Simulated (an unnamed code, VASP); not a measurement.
## CuO: VASP beside the unnamed code

Wanted: the spread between two codes on one cell, functional and k mesh.

Calculated with the unnamed code; plane waves, with VASP 6.6.1 beside it; relaxation of cell and atoms at LDA.

## (1) The starting structure

It takes space group C2/c (No. 15, monoclinic). Conventional cell: a = 4.649 Å, b = 3.438 Å, c = 5.187 Å, α = 90.00°, β = 98.64°, γ = 90.00°. Cu has 4 O at 1.95 to 1.97 Å nearest. Nearest to O lie 4 Cu at 1.95 to 1.97 Å. Farther neighbours and most contacts between anions are not listed.

Coordinates:

```cif
data_structure
_symmetry_space_group_name_H-M 'C2/c'
_symmetry_Int_Tables_number 15
_cell_length_a 4.6490
_cell_length_b 3.4382
_cell_length_c 5.1870
_cell_angle_alpha 90.000
_cell_angle_beta 98.640
_cell_angle_gamma 90.000
_cell_volume 81.97
loop_
_atom_site_label
_atom_site_type_symbol
_atom_site_symmetry_multiplicity
_atom_site_Wyckoff_symbol
_atom_site_fract_x
_atom_site_fract_y
_atom_site_fract_z
_atom_site_occupancy
Cu1 Cu 4 c 0.25000 0.25000 0.00000 1
O1 O 4 e 0.50000 0.91700 0.25000 1
```

## (2) VASP: relaxation of cell and atoms, LDA

The relaxed volume is the usual yardstick between codes: its relative difference is about their pressure difference at one cell divided by the bulk modulus.

Lines of VASP's logs that name or quote its potential files are left out.

The input, INCAR:

```
SYSTEM = CuO
PREC = Accurate
ENCUT = 560
EDIFF = 1E-06
NELM = 100
ISMEAR = -1
SIGMA = 0.05
LREAL = .FALSE.
ALGO = Normal
GGA = CA
NBANDS = 23
LORBIT = 11
LWAVE = .FALSE.
LCHARG = .FALSE.
KPAR = 2
IBRION = 2
NSW = 60
ISIF = 3
EDIFFG = -0.01
```

The input, POSCAR:

```
CuO
1.0
    2.3245000000     -1.7191000000      0.0000000000
    2.3245000000      1.7191000000      0.0000000000
   -0.7792201308      0.0000000000      5.1281366000
Cu O
2 2
Direct
    0.0000000000      0.5000000000      0.0000000000
    0.5000000000      0.0000000000      0.5000000000
    0.5830000000      0.4170000000      0.2500000000
    0.4170000000      0.5830000000      0.7500000000
```

The input, KPOINTS:

```
Automatic mesh
0
Gamma
8 8 5
0 0 0
```

PAW data sets: Cu and O (PBE family, release 64).

On the command line:

```
$ mpirun -np 2 vasp_std
```

Numbers of over 12 decimals in the logs are rounded to 6 here.

Output:

```text
[banner, memory and clock lines left out]
running    2 mpi-ranks, on    1 nodes
 distrk:  each k-point on    1 cores,    2 groups
 distr:  one band on    1 cores,    1 groups

 POSCAR found type information on POSCAR CuO
 POSCAR found :  2 types and       4 ions
|                                                                             |
|               ----> ADVICE to this user running VASP <----                  |
|                                                                             |
|     You enforced a specific xc type in the INCAR file but a different       |
|     [... a line on the potential file left out ...]
|     I HOPE YOU KNOW WHAT YOU ARE DOING!                                     |
|                                                                             |

 LDA part: xc-table for (Slater(with rela. corr.)+CA(PZ))
 , standard interpolation
 POSCAR, INCAR and KPOINTS ok, starting setup
 FFT: planning ... GRIDC
 FFT: planning ... GRID_SOFT
 FFT: planning ... GRID
 WAVECAR not read
 entering main loop
       N       E                     dE             d eps       ncg     rms          rms(c)
DAV:   1     0.299784797695E+03    0.29978E+03   -0.17370E+04  4477   0.247E+03
DAV:   2     0.110425668609E+02   -0.28874E+03   -0.27029E+03  4383   0.425E+02
DAV:   3    -0.280355404246E+02   -0.39078E+02   -0.36976E+02  5774   0.174E+02
DAV:   4    -0.293282556608E+02   -0.12927E+01   -0.12875E+01  5083   0.337E+01
DAV:   5    -0.293521602904E+02   -0.23905E-01   -0.23899E-01  5778   0.396E+00    0.176E+01
DAV:   6    -0.271460260605E+02    0.22061E+01   -0.47415E+01  6205   0.176E+02    0.139E+01
DAV:   7    -0.231292594114E+02    0.40168E+01   -0.11647E+01  5086   0.128E+02    0.264E+00
DAV:   8    -0.232715591760E+02   -0.14230E+00   -0.20519E+00  4523   0.103E+01    0.170E+00
DAV:   9    -0.232201295633E+02    0.51430E-01   -0.80579E-02  6754   0.664E+00    0.463E-01
DAV:  10    -0.232168820328E+02    0.32475E-02   -0.15079E-02  5769   0.159E+00    0.393E-01
DAV:  11    -0.232149256482E+02    0.19564E-02   -0.69693E-03  6562   0.769E-01    0.839E-02
DAV:  12    -0.232149492416E+02   -0.23593E-04   -0.46461E-04  6019   0.303E-01    0.622E-02
DAV:  13    -0.232149008914E+02    0.48350E-04   -0.15099E-04  6859   0.138E-01    0.427E-03
DAV:  14    -0.232149013900E+02   -0.49855E-06   -0.98042E-06  4558   0.333E-02
   1 F= -.23214901E+02 E0= -.23205769E+02  d E =-.232149E+02
[... from here on, the cycles between the ionic steps are left out ...]
   2 F= -.23259473E+02 E0= -.23250816E+02  d E =-.445717E-01
  31 F= -.23417995E+02 E0= -.23408879E+02  d E =-.201673E-03
  32 F= -.23417943E+02 E0= -.23408830E+02  d E =-.149292E-03
  33 F= -.23417990E+02 E0= -.23408876E+02  d E =-.196210E-03
  34 F= -.23417993E+02 E0= -.23408879E+02  d E =-.199855E-03
  35 F= -.23417994E+02 E0= -.23408880E+02  d E =-.200701E-03
  36 F= -.23417995E+02 E0= -.23408881E+02  d E =-.201310E-03
  37 F= -.23418093E+02 E0= -.23408999E+02  d E =-.986128E-04
  38 F= -.23418126E+02 E0= -.23409051E+02  d E =-.131462E-03
  39 F= -.23418225E+02 E0= -.23409163E+02  d E =-.984595E-04
  40 F= -.23418304E+02 E0= -.23409276E+02  d E =-.178294E-03
  41 F= -.23418369E+02 E0= -.23409346E+02  d E =-.649453E-04
 ZBRENT: can't locate minimum, use default step
 trial-energy change:   -0.000065  1 .order   -0.000061   -0.000066   -0.000057
 step:   1.7296(harm=  2.9749)  dis= 0.00250  next Energy=   -23.418533 (dE=-0.228E-03)
 bond charge predicted
       N       E                     dE             d eps       ncg     rms          rms(c)
DAV:   1    -0.234210751957E+02   -0.27057E-02   -0.15138E-01  6130   0.407E+00    0.413E-01
DAV:   2    -0.234192843191E+02    0.17909E-02   -0.73046E-03  5880   0.234E+00    0.212E-01
DAV:   3    -0.234187561438E+02    0.52818E-03   -0.16131E-03  6118   0.150E+00    0.143E-01
DAV:   4    -0.234184410933E+02    0.31505E-03   -0.42082E-04  6402   0.723E-01    0.298E-02
DAV:   5    -0.234184337574E+02    0.73360E-05   -0.11456E-04  6239   0.106E-01    0.880E-03
DAV:   6    -0.234184329606E+02    0.79676E-06   -0.22823E-06  4060   0.368E-02
  42 F= -.23418433E+02 E0= -.23409421E+02  d E =-.128489E-03
 curvature:  -5.27 expect dE=-0.256E-03 dE for cont linesearch -0.427E-06
 trial: gam= 0.13243 g(F)=  0.555E-06 g(S)=  0.479E-04 ort =-0.761E-05 (trialstep = 0.692E+00)
 search vector abs. value=  0.590E-04
 reached required accuracy - stopping structural energy minimisation
```

OUTCAR, selected parts (step 2):

```text
ion  position               nearest neighbor table
   1  0.000  0.500  0.000-   3 1.95   4 1.95   3 1.97   4 1.97
   2  0.500  0.000  0.500-   3 1.95   4 1.95   4 1.97   3 1.97
   3  0.583  0.417  0.250-   1 1.95   2 1.95   2 1.97   1 1.97
   4  0.417  0.583  0.750-   1 1.95   2 1.95   1 1.97   2 1.97

  LATTYP: Found a base centered monoclinic cell.
 ALAT       =     4.6490000000
 B/A-ratio  =     0.7395568940
 C/A-ratio  =     1.1157238116
 COS(beta)  =    -0.1502255891

 Subroutine GETGRP returns: Found  4 space group operations
 (whereof  2 operations were pure point group operations)

The static configuration has the point symmetry S_2 .
 The point group associated with its full space group is C_2h.

 Found     93 irreducible k-points:

   k-points           NKPTS =     93   k-points in BZ     NKDIM =     93   number of bands    NBANDS=     23

   dimension x,y,z NGX =    24 NGY =   24 NGZ =   40
   dimension x,y,z NGXF=    48 NGYF=   48 NGZF=   80

   ENCUT  =  560.0 eV  41.16 Ry    6.42 a.u.   5.58  5.58 10.01*2*pi/ulx,y,z

   NELECT =      34.0000    total number of electrons

 k-points in reciprocal lattice and weights: Automatic mesh
   0.00000000  0.00000000  0.00000000       0.003
   0.12500000  0.00000000  0.00000000       0.013
   0.25000000  0.00000000  0.00000000       0.013
   0.37500000  0.00000000 -0.00000000       0.013
   0.50000000  0.00000000  0.00000000       0.006
   0.12500000  0.12500000 -0.00000000       0.006
   0.25000000  0.12500000 -0.00000000       0.013
   0.37500000  0.12500000 -0.00000000       0.013
   0.50000000  0.12500000 -0.00000000       0.013
[...]
-0.12500000 -0.25000000  0.40000000       0.013
  -0.12500000 -0.12500000  0.40000000       0.006

 average (electrostatic) potential at core
       1 -65.5841       2 -65.5841       3 -70.5167       4 -70.5167

 E-fermi :   5.3697

 k-point     1 :       0.0000    0.0000    0.0000
  band No.  band energies     occupation
    ...
     12       2.7225      2.00000
     13       2.7737      2.00000
     14       2.7895      2.00000
     15       2.8756      2.00000
     16       3.2970      2.00000
     17       6.0173      0.00000
     18       6.1743      0.00000
     19       7.0264      0.00000
     20      11.5328      0.00000
     21      12.9251      0.00000
    ...

 k-point     2 :       0.1250    0.0000    0.0000
  band No.  band energies     occupation
    ...
     12       2.7437      2.00000
     13       2.7699      2.00000
     14       2.9853      2.00000
     15       3.0275      2.00000
     16       3.3451      2.00000
     17       5.8178      0.00026
     18       6.0840      0.00000
     19       7.5279      0.00000
     20      12.1195      0.00000
     21      12.4344      0.00000
    ...

 k-point     3 :       0.2500    0.0000    0.0000
  band No.  band energies     occupation
    ...
     12       2.6696      2.00000
     13       2.7431      2.00000
     14       3.2405      2.00000
     15       3.3275      2.00000
     16       3.4087      2.00000
     17       5.5372      0.06777
     18       5.9849      0.00001
     19       8.5972      0.00000
     20      11.1752      0.00000
     21      13.4895      0.00000
    ...

  Total       -0.0227543     -0.0236582      0.0234215      0.0000000      0.0000000      0.0342464
  in kB       -0.8848883     -0.9200399      0.9108340      0.0000000      0.0000000      1.3318025
  external PRESSURE =      -0.2980314 kB  Pullay stress =       0.0000000 kB

  energy-cutoff  :      560.00
  volume of cell :       41.20
      direct lattice vectors                 reciprocal lattice vectors
     2.076118321 -1.956227296  0.131757118     0.239630280 -0.255594021  0.018968124
     2.076118321  1.956227296  0.131757118     0.239630280  0.255594021  0.018968124
    -0.399475953  0.000000000  5.046705466    -0.012512319  0.000000000  0.197158649

 POSITION                                       TOTAL-FORCE (eV/Angst)
 -----------------------------------------------------------------------------------
      1.03806      0.97811      0.06588        -0.000000     -0.000000     -0.000000
      0.83832     -0.97811      2.58923        -0.000000     -0.000000     -0.000000
      1.97625     -0.01804      1.39343         0.000000     -0.002399      0.000000
      1.77651      0.01804      3.91679        -0.000000      0.002399     -0.000000
 -----------------------------------------------------------------------------------
    total drift:                                0.000000     -0.000000     -0.000000

  FREE ENERGIE OF THE ION-ELECTRON SYSTEM (eV)
  ---------------------------------------------------
  free  energy   TOTEN  =       -23.4184329606 eV

  energy  without entropy=      -23.4004092931  energy(sigma->0) =      -23.40942113

 reached required accuracy - stopping structural energy minimisation

 total charge
# of ion       s       p       d       tot
------------------------------------------
    1        0.427   0.456   9.147  10.030
    2        0.427   0.456   9.147  10.030
    3        1.565   3.389   0.000   4.954
    4        1.565   3.389   0.000   4.954
--------------------------------------------------
tot          3.984   7.690  18.294  29.969

[... 3 further parts left out ...]
```

This run has no spin polarisation, so a moment on Cu, if there is one, isn't seen. The PAW data sets were made with PBE, though LDA sets exist; this is a small mismatch. Oxides and halides of Cu are often magnetic insulators, and a metal at this level, without U or exact exchange, may be an artefact. The run keeps the 4 symmetry operations of its start, so it cannot find a distortion of lower symmetry.

[end of part 1 of 2]

[Lines on the potential files, build, host, timing and source positions are cut from VASP's logs without a mark.]

[Logs are printed without paths, hosts, clocks, repeated set-up lines and the standing remarks that a program may print on its own settings, such as how far it seeks lower states.]

[Hosts, paths, dates, database ids (printed as entryN), source tags and the programs' standing remarks are cut or masked in the printed files.]

[VASP's PBE data sets in a run with another functional are called a small mismatch above; for pressures it isn't always small: they can move by 1 GPa and more.]
